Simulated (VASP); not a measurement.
# BiPd3 (Fm-3m) in VASP: single point with PBEsol+D3(BJ)

Aim: the single point of BiPd3 with PBEsol+D3(BJ).

All numbers are computed with VASP 6.6.1; they aren't measurements. Logs are shortened: lines on timing, memory, paths and dates and some standing lists are left out, and cuts for length are marked.

### 1 The cell of the first run

Symmetry: Fm-3m, No. 225, cubic system. The conventional cell has a = 6.526 Å, b = 6.526 Å, c = 6.526 Å, α = 90.00°, β = 90.00°, γ = 90.00°. Bi (site symmetry m-3m) has 14 Pd at 2.83 to 3.26 Å within 3.7 Å. Within 3.7 Å of Pd (site symmetry -43m) lie 4 Bi at 2.83 Å and 10 Pd at 2.83 to 3.26 Å. Within 3.7 Å of Pd (site symmetry m-3m) lie 8 Pd at 2.83 Å and 6 Bi at 3.26 Å.

### 2 Single point, PBEsol+D3(BJ)

File INCAR:

```
PREC = Accurate
ENCUT = 500
EDIFF = 1E-6
ISMEAR = -1
SIGMA = 0.1
LREAL = F
LASPH = T
NELM = 120
ALGO = Normal
ISIF = 2
LWAVE = F
LCHARG = F
GGA = PS
IVDW = 12
NBANDS = 30
GGA_COMPAT = F
```

File KPOINTS:

```
Automatic mesh
0
Gamma
  6 6 6
```

File POSCAR:

```
BiPd3
1.0
    0.0000000000      3.2630850000      3.2630850000
    3.2630850000      0.0000000000      3.2630850000
    3.2630850000      3.2630850000      0.0000000000
Bi Pd
1 3
Direct
    0.5000000000      0.5000000000      0.5000000000
    0.7500000000      0.7500000000      0.7500000000
    0.2500000000      0.2500000000      0.2500000000
    0.0000000000      0.0000000000      0.0000000000
```

Potentials or basis: VASP PAW PBE potentials, release 64 (Bi_d, Pd).

Launch:

```sh
cat potpaw_PBE.64/Bi_d/POTCAR potpaw_PBE.64/Pd/POTCAR > POTCAR
mpirun -np 1 vasp_std > vasp.out
```

OUTCAR:

```text
PREC = Accurate
   ENCUT = 500
   EDIFF = 1E-6
   ISMEAR = -1
   LREAL = F
   LASPH = T
   NELM = 120
   ISIF = 2
   GGA = PS
   IVDW = 12
 IVDW          = 12

 ion  position               nearest neighbor table
   1  0.500  0.500  0.500-   3 2.83   3 2.83   3 2.83   2 2.83   2 2.83   2 2.83   3 2.83   2 2.83
                             4 3.26   4 3.26   4 3.26   4 3.26   4 3.26   4 3.26
   2  0.750  0.750  0.750-   1 2.83   1 2.83   1 2.83   4 2.83   4 2.83   4 2.83   4 2.83   1 2.83
                             3 3.26   3 3.26   3 3.26   3 3.26   3 3.26   3 3.26
   3  0.250  0.250  0.250-   4 2.83   4 2.83   4 2.83   1 2.83   1 2.83   1 2.83   4 2.83   1 2.83
                             2 3.26   2 3.26   2 3.26   2 3.26   2 3.26   2 3.26
   4  0.000  0.000  0.000-   2 2.83   2 2.83   2 2.83   3 2.83   3 2.83   3 2.83   3 2.83   2 2.83
                             1 3.26   1 3.26   1 3.26   1 3.26   1 3.26   1 3.26

  LATTYP: Found a face centered cubic cell.
 ALAT       =     6.5261700000

  Lattice vectors:

 A1 = (   0.0000000000,   3.2630850000,   3.2630850000)
 A2 = (   3.2630850000,   0.0000000000,   3.2630850000)
 A3 = (   3.2630850000,   3.2630850000,   0.0000000000)

Analysis of symmetry for initial positions (statically):
=====================================================================
 Subroutine PRICEL returns:
 Original cell was already a primitive cell.

 Routine SETGRP: Setting up the symmetry group for a
 face centered cubic supercell.

 Subroutine GETGRP returns: Found 48 space group operations
 (whereof 48 operations were pure point group operations)
 out of a pool of 48 trial point group operations.

The static configuration has the point symmetry O_h .

Analysis of symmetry for dynamics (positions and initial velocities):
=====================================================================
 Subroutine PRICEL returns:
 Original cell was already a primitive cell.

 Routine SETGRP: Setting up the symmetry group for a
 face centered cubic supercell.

 Subroutine GETGRP returns: Found 48 space group operations
 (whereof 48 operations were pure point group operations)
 out of a pool of 48 trial point group operations.

The dynamic configuration has the point symmetry O_h .

 Subroutine INISYM returns: Found 48 space group operations
 (whereof 48 operations are pure point group operations),
 and found     1 'primitive' translations

----------------------------------------------------------------------------------------

                                     Primitive cell
[... 86 lines left out ...]
   EDIFF  = 0.1E-05   stopping-criterion for ELM
   LREAL  =      F    real-space projection
   EDIFFG = 0.1E-04   stopping-criterion for IOM
   NSW    =      0    number of steps for IOM
   IBRION =     -1    ionic relax: 0-MD 1-quasi-New 2-CG
   NFREE  =      0    steps in history (QN), initial steepest desc. (CG)
   ISIF   =      2    stress and relaxation
   ISYM   =      2    0-nonsym 1-usesym 2-fastsym
   POTIM  = 0.5000    time-step for ionic-motion
   TEBEG  =    0.0;   TEEND  =   0.0 temperature during run
   PSTRESS=    0.0 pullay stress
   NELECT =      45.0000    total number of electrons
   NUPDOWN=      -1.0000    fix difference up-down
   EMIN   =  10.00;   EMAX   =-10.00  energy-range for DOS
   EFERMI =   0.00;   METHOD = LEGACY
   ISMEAR =    -1;   SIGMA  =   0.10  broadening in eV -4-tet -1-fermi 0-gaus
   EFERMI_NEDOS =   21; number of points for ismear=-14 and -15
   IALGO  =     38    algorithm
   IMIX   =      4    mixing-type and parameters
     AMIX     =   0.40;   BMIX     =  1.00
     AMIX_MAG =   1.60;   BMIX_MAG =  1.00
  volume/ion in A,a.u.               =      17.37       117.23
  Fermi-wavevector in a.u.,A,eV,Ry     =   1.416361  2.676534 27.294354  2.006078
  Thomas-Fermi vector in A             =   2.537703
   LORBIT       =      0    0 simple, 1 ext, 2 COOP (PROOUT), +10 PAW based schemes
   GGA     = PS    functional components
   LHFCALC =     F    Hartree Fock is set to
   AEXX    =    0.0000 exact exchange contribution
   IVDW    =    12    specifies the selected vdW correction
   LEPSILON=     F    determine dielectric tensor
   LRPA    =     F    only Hartree local field effects (RPA)
 non-spin polarized calculation
  energy-cutoff  :      500.00
  volume of cell :       69.49
 maximum number of plane-waves:      1807
 NGX is ok and might be reduce to    36
   NGX = 17   NGY = 17   NGZ = 17

 number of electron      44.9999996 magnetization

 Free energy of the ion-electron system (eV)
  ---------------------------------------------------
  ext. energy  EPLUGINS =         0.00000000
  ---------------------------------------------------
  free energy    TOTEN  =       -23.10928062 eV

  energy without entropy =      -23.02302205  energy(sigma->0) =      -23.06615134

 E-fermi :   9.9342     XC(G=0): -12.6850

 val. band max:        9.8416192839   @ k =   0.5000   0.3333   0.0000
 cond. band min:       9.9461791860   @ k =  -0.3333   0.3333   0.1667
 fundamental gap:      0.1045599020
 Fermi energy:         9.9342006563

 k-point     1 :       0.0000    0.0000    0.0000
  band No.  band energies     occupation
      1     -12.8299      2.00000
      2     -12.8299      2.00000
      3     -12.8299      2.00000
      4     -12.7933      2.00000
      5     -12.7933      2.00000
      6      -2.3881      2.00000
[... 517 lines left out ...]
     29      19.7916      0.00000
     30      20.4780      0.00000

------------------------ aborting loop because EDIFF is reached ----------------------------------------

 Edisp (eV)   -2.48985

 E8    (eV) :    -1.7014

  FORCE on cell =-STRESS in cart. coord.  units (eV):
  Direction    XX          YY          ZZ          XY          YZ          ZX
  --------------------------------------------------------------------------------------
  -------------------------------------------------------------------------------------
  Total      -3.96440    -3.96440    -3.96440     0.00000     0.00000    -0.00000
  in kB     -91.40557   -91.40557   -91.40557     0.00000     0.00000    -0.00000
  external pressure =      -91.41 kB  Pullay stress =        0.00 kB

 VOLUME and BASIS-vectors are now :
 -----------------------------------------------------------------------------
  energy-cutoff  :      500.00
  volume of cell :       69.49
      direct lattice vectors                 reciprocal lattice vectors
     0.000000000  3.263085000  3.263085000    -0.153229229  0.153229229  0.153229229
     3.263085000  0.000000000  3.263085000     0.153229229 -0.153229229  0.153229229
     3.263085000  3.263085000  0.000000000     0.153229229  0.153229229 -0.153229229

 POSITION                                       TOTAL-FORCE (eV/Angst)
 -----------------------------------------------------------------------------------
      3.26308      3.26308      3.26308         0.000000      0.000000      0.000000
      4.89463      4.89463      4.89463         0.000000      0.000000      0.000000
      1.63154      1.63154      1.63154        -0.000000     -0.000000     -0.000000
      0.00000      0.00000      0.00000         0.000000      0.000000      0.000000
 -----------------------------------------------------------------------------------
    total drift:                                0.000000      0.000000      0.000000

  FREE ENERGIE OF THE ION-ELECTRON SYSTEM (eV)
  ---------------------------------------------------
  free  energy   TOTEN  =       -25.5991332158 eV

  energy  without entropy=      -25.5128746373  energy(sigma->0) =      -25.55600393
```

stdout:

```text
POSCAR found type information on POSCAR BiPd
 POSCAR found :  2 types and       4 ions
 scaLAPACK will be used
 -----------------------------------------------------------------------------
|                                                                             |
|                                                                             |
|     You enforced a specific xc type in the INCAR file but a different       |
|     I HOPE YOU KNOW WHAT YOU ARE DOING!                                     |
|                                                                             |
 -----------------------------------------------------------------------------

 LDA part: xc-table for (Slater+PW92), standard interpolation
 POSCAR, INCAR and KPOINTS ok, starting setup
 FFT: planning ... GRIDC
 FFT: planning ... GRID_SOFT
 FFT: planning ... GRID
 WAVECAR not read
 entering main loop
```

Wall time 50 s (1 thread of Intel Xeon 8259CL, shared host); peak memory 0.22 GiB.

What came out:

* Free energy: -25.5991 eV
* Pressure: -9.1 GPa
* Band gap on the k mesh: zero (an odd number of electrons rules out a gap without spin polarisation)
* Dispersion energy per atom: -0.622 eV

Caveat: the cell stands under tension; the PAW data sets were made with another functional, which shifts forces and pressure a little; spin-orbit coupling is left out, which moves the levels of the heavy elements.

The gap in the log of VASP goes by the Fermi energy; the results here count the filled bands.